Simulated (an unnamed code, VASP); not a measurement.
# Cross-check of O between VASP and the unnamed code, part 2 of 2

Wanted: the spread between two codes on one cell, functional and k mesh. The cell is taken from a series of runs on this material, whose earlier steps may have relaxed, scaled, displaced or heated it; both programs get it as it stands.

VASP 6.6.1 and the unnamed code.

So far: The structure; the unnamed code: relaxation of cell and atoms, PBEsol, pair 1; VASP: relaxation of cell and atoms, PBEsol, pair 1; Differences.

**5. The unnamed code: relaxation of cell and atoms, PBEsol, pair 2**

Level of this step: the unnamed code beside VASP: Kohn-Sham DFT, plane waves, PBEsol (unnamed code).

The relaxed volume is the usual yardstick between codes: in a stiff, nearly cubic crystal its relative difference is about their pressure difference at one cell divided by the bulk modulus.

The cell is taken from a series of runs on this material, whose earlier steps may have relaxed, scaled, displaced or heated it; both programs get it as it stands.

Contents of input.yaml:

```yaml
crystal:
  lattice:
    - [0.0, 2.1696192631, 2.1696192631]
    - [2.1696192631, 0.0, 2.1696192631]
    - [2.1696192631, 2.1696192631, 0.0]
  atoms:
    - { symbol: O, position: [0.25, 0.25, 0.25] }
    - { symbol: O, position: [0.0, 0.0, 0.0] }
kpoints:
  mp_grid: { grid: [16, 16, 16] }
hamiltonian:
  xc: pbesol
scf:
  occupations: { method: methfessel_paxton, width: 0.15 }
output:
  forces: true
  stress: true
  eigenvalues: true
relax:
  adjacent_minimum: "off"
  f_tol: 0.001
  max_steps: 60
  cell: { stress_tol: 0.01 }
```

Launch:

```
dft run input.yaml --threads 4 --pin off --max-ram 7168MiB --backend cpu --events-out ev --progress --plain --runs-dir out
```

Numbers of over 12 decimals in the logs are rounded to 6 here.

What it wrote:

```text
[...]
Crystal: 2 atoms, lattice volume = 20.426 Å³
Basis set: ecut = 420 eV, 411 PW (Γ), exchange–correlation on 48×48×48 points (8 copies of the dense FFT grid, shifted against one another)
Bands: 10, of which v1, the nominal top of the filled ones, is band 6 counted from 1 (5 counted from 0)
Symmetry: 48 space group operations
[...]
k-points: 145 of 4096
[...]
-0.000000      -0.000000      -0.000997
  P = ⅓ Tr σ = -0.0010 GPa (-0.010 kbar)
--- Band table (eV; the first three rows and the last of 145) ---
[...]
--- Relaxed structure (3 steps of the walk, 3 accepted, 2 SCFs on fresh bases) ---
[...]
cell:  # Å, volume = 20.4195 Å³
    - [0, 2.169393, 2.169393]
    - [2.169393, 0, 2.169393]
    - [2.169393, 2.169393, 0]
  atoms:
    - { symbol: O, position: [0.25, 0.25, 0.25] }
    - { symbol: O, position: [0, 0, 0] }
[key lines of the parts left out:]
SCF converged after 4 iterations
Free energy (F): -1112.865423 eV
Fermi energy:    3.124887 eV
```

It took 2.9 s on 4 threads of Arm Neoverse V1, shared host.

**6. VASP: relaxation of cell and atoms, PBEsol, pair 2**

The same cell, functional, mesh and smearing now go to VASP, with its own data sets.

Contents of INCAR:

```
SYSTEM = O
PREC = Accurate
ENCUT = 600
EDIFF = 1E-07
NELM = 120
ISMEAR = 1
SIGMA = 0.15
LREAL = .FALSE.
ALGO = Normal
GGA = PS
NBANDS = 12
LORBIT = 11
LWAVE = .FALSE.
LCHARG = .FALSE.
ISIF = 3
IBRION = 2
NSW = 80
EDIFFG = -0.005
LASPH = .TRUE.
GGA_COMPAT = .FALSE.
NELMIN = 4
KPAR = 2
```

Contents of POSCAR:

```
O
1.0
    0.0000000000      2.1696190000      2.1696190000
    2.1696190000      0.0000000000      2.1696190000
    2.1696190000      2.1696190000      0.0000000000
O
2
Direct
    0.2500001152      0.2500001152      0.2500001152
    0.0000000000      0.0000000000      0.0000000000
```

Contents of KPOINTS:

```
Automatic mesh
0
Gamma
16 16 16
0 0 0
```

The projector-augmented-wave data sets are O (PBE family, release 64).

Launch:

```
mpirun -np 2 vasp_std
```

What it wrote:

```text
[banner, memory and clock lines left out]
running    2 mpi-ranks, on    1 nodes
[...]
[... a notice as in an earlier step ...]

 LDA part: xc-table for (Slater+PW92), standard interpolation
 POSCAR, INCAR and KPOINTS ok, starting setup
[...]
entering main loop
       N       E                     dE             d eps       ncg     rms          rms(c)
DAV:   1     0.397188441828E+02    0.39719E+02   -0.72040E+03  3520   0.106E+03
DAV:   2    -0.541472418085E+01   -0.45134E+02   -0.42798E+02  4440   0.201E+02
DAV:   3    -0.676043240034E+01   -0.13457E+01   -0.13316E+01  3916   0.319E+01
DAV:   4    -0.676430583052E+01   -0.38734E-02   -0.38733E-02  3716   0.207E+00
[...]
DAV:   9    -0.676229902558E+01   -0.78016E-05   -0.56198E-06  3592   0.195E-02    0.348E-03
DAV:  10    -0.676229968764E+01   -0.66206E-06   -0.86894E-07  3544   0.833E-03    0.716E-04
DAV:  11    -0.676229967408E+01    0.13561E-07   -0.22842E-08  2752   0.155E-03
   1 F= -.67622997E+01 E0= -.67623852E+01  d E =-.676230E+01
[...]
N       E                     dE             d eps       ncg     rms          rms(c)
DAV:   1    -0.676267584708E+01   -0.37616E-03   -0.77636E-03  3480   0.896E-01    0.132E-01
DAV:   2    -0.676236731282E+01    0.30853E-03   -0.44036E-04  3480   0.195E-01    0.470E-02
DAV:   3    -0.676232901825E+01    0.38295E-04   -0.12332E-04  3480   0.104E-01    0.404E-03
DAV:   4    -0.676232888615E+01    0.13210E-06   -0.87924E-07  3612   0.108E-02    0.172E-03
DAV:   5    -0.676232909816E+01   -0.21202E-06   -0.16609E-07  3584   0.354E-03    0.377E-04
DAV:   6    -0.676232918058E+01   -0.82414E-07   -0.21679E-09  1740   0.567E-04
   2 F= -.67623292E+01 E0= -.67624131E+01  d E =-.295065E-04
 trial-energy change:   -0.000030  1 .order   -0.000030   -0.000079    0.000019
 step:   0.8037(harm=  0.8037)  dis= 0.00000  next Energy=    -6.762331 (dE=-0.317E-04)
 reached required accuracy - stopping structural energy minimisation
```

OUTCAR, selected parts (step 6):

```text
  Total        0.0080593      0.0080593      0.0080593      0.0000000      0.0000000     -0.0000000
  in kB        0.6336730      0.6336730      0.6336730      0.0000000      0.0000000     -0.0000000
  external PRESSURE =       0.6336730 kB  Pullay stress =       0.0000000 kB

 POSITION                                       TOTAL-FORCE (eV/Angst)
 -----------------------------------------------------------------------------------
      1.08395      1.08395      1.08395         0.000000      0.000000      0.000000
      0.00000      0.00000      0.00000        -0.000000     -0.000000     -0.000000
 -----------------------------------------------------------------------------------
    total drift:                               -0.000590     -0.000590     -0.000590

  FREE ENERGIE OF THE ION-ELECTRON SYSTEM (eV)
  ---------------------------------------------------
  free  energy   TOTEN  =        -6.7623291806 eV

  energy  without entropy=       -6.7625808807  energy(sigma->0) =       -6.76241308

[... 1 part as in an earlier step ...]

[... 3 further parts left out ...]
[key lines of the parts left out:]
E-fermi :   0.8667
```

**7. Differences**

Compared:

| quantity | unnamed code | VASP | difference |
| --- | --- | --- | --- |
| volume (Å³) | 20.42 | 20.38 | +0.21 % |
| edge a after relaxation, in the typed setting (Å) | 3.068 | 3.066 | +0.07 % |

**8. Outcome**

* difference in volume (relaxation of cell and atoms, PBEsol, pair 1): 0.17 %
* difference in volume (relaxation of cell and atoms, PBEsol, pair 2): 0.21 %

What this shows: The difference in volume is 0.21 % (relaxation of cell and atoms, PBEsol, pair 2), within the 1.2 % picked in this series as the mark of a large difference, as far as the stopping tolerances let one tell. How closely two codes agree says nothing of how well the functional describes the real material.

[Lines on the potential files, build, host, timing and source positions are cut from VASP's logs without a mark.]

[Logs are printed without paths, hosts, clocks, repeated set-up lines and the standing remarks that a program may print on its own settings, such as how far it seeks lower states.]

[Hosts, paths, dates, database ids (printed as entryN), source tags and the programs' standing remarks are cut or masked in the printed files.]

[VASP runs that did not converge can be left out without a line of their own.]
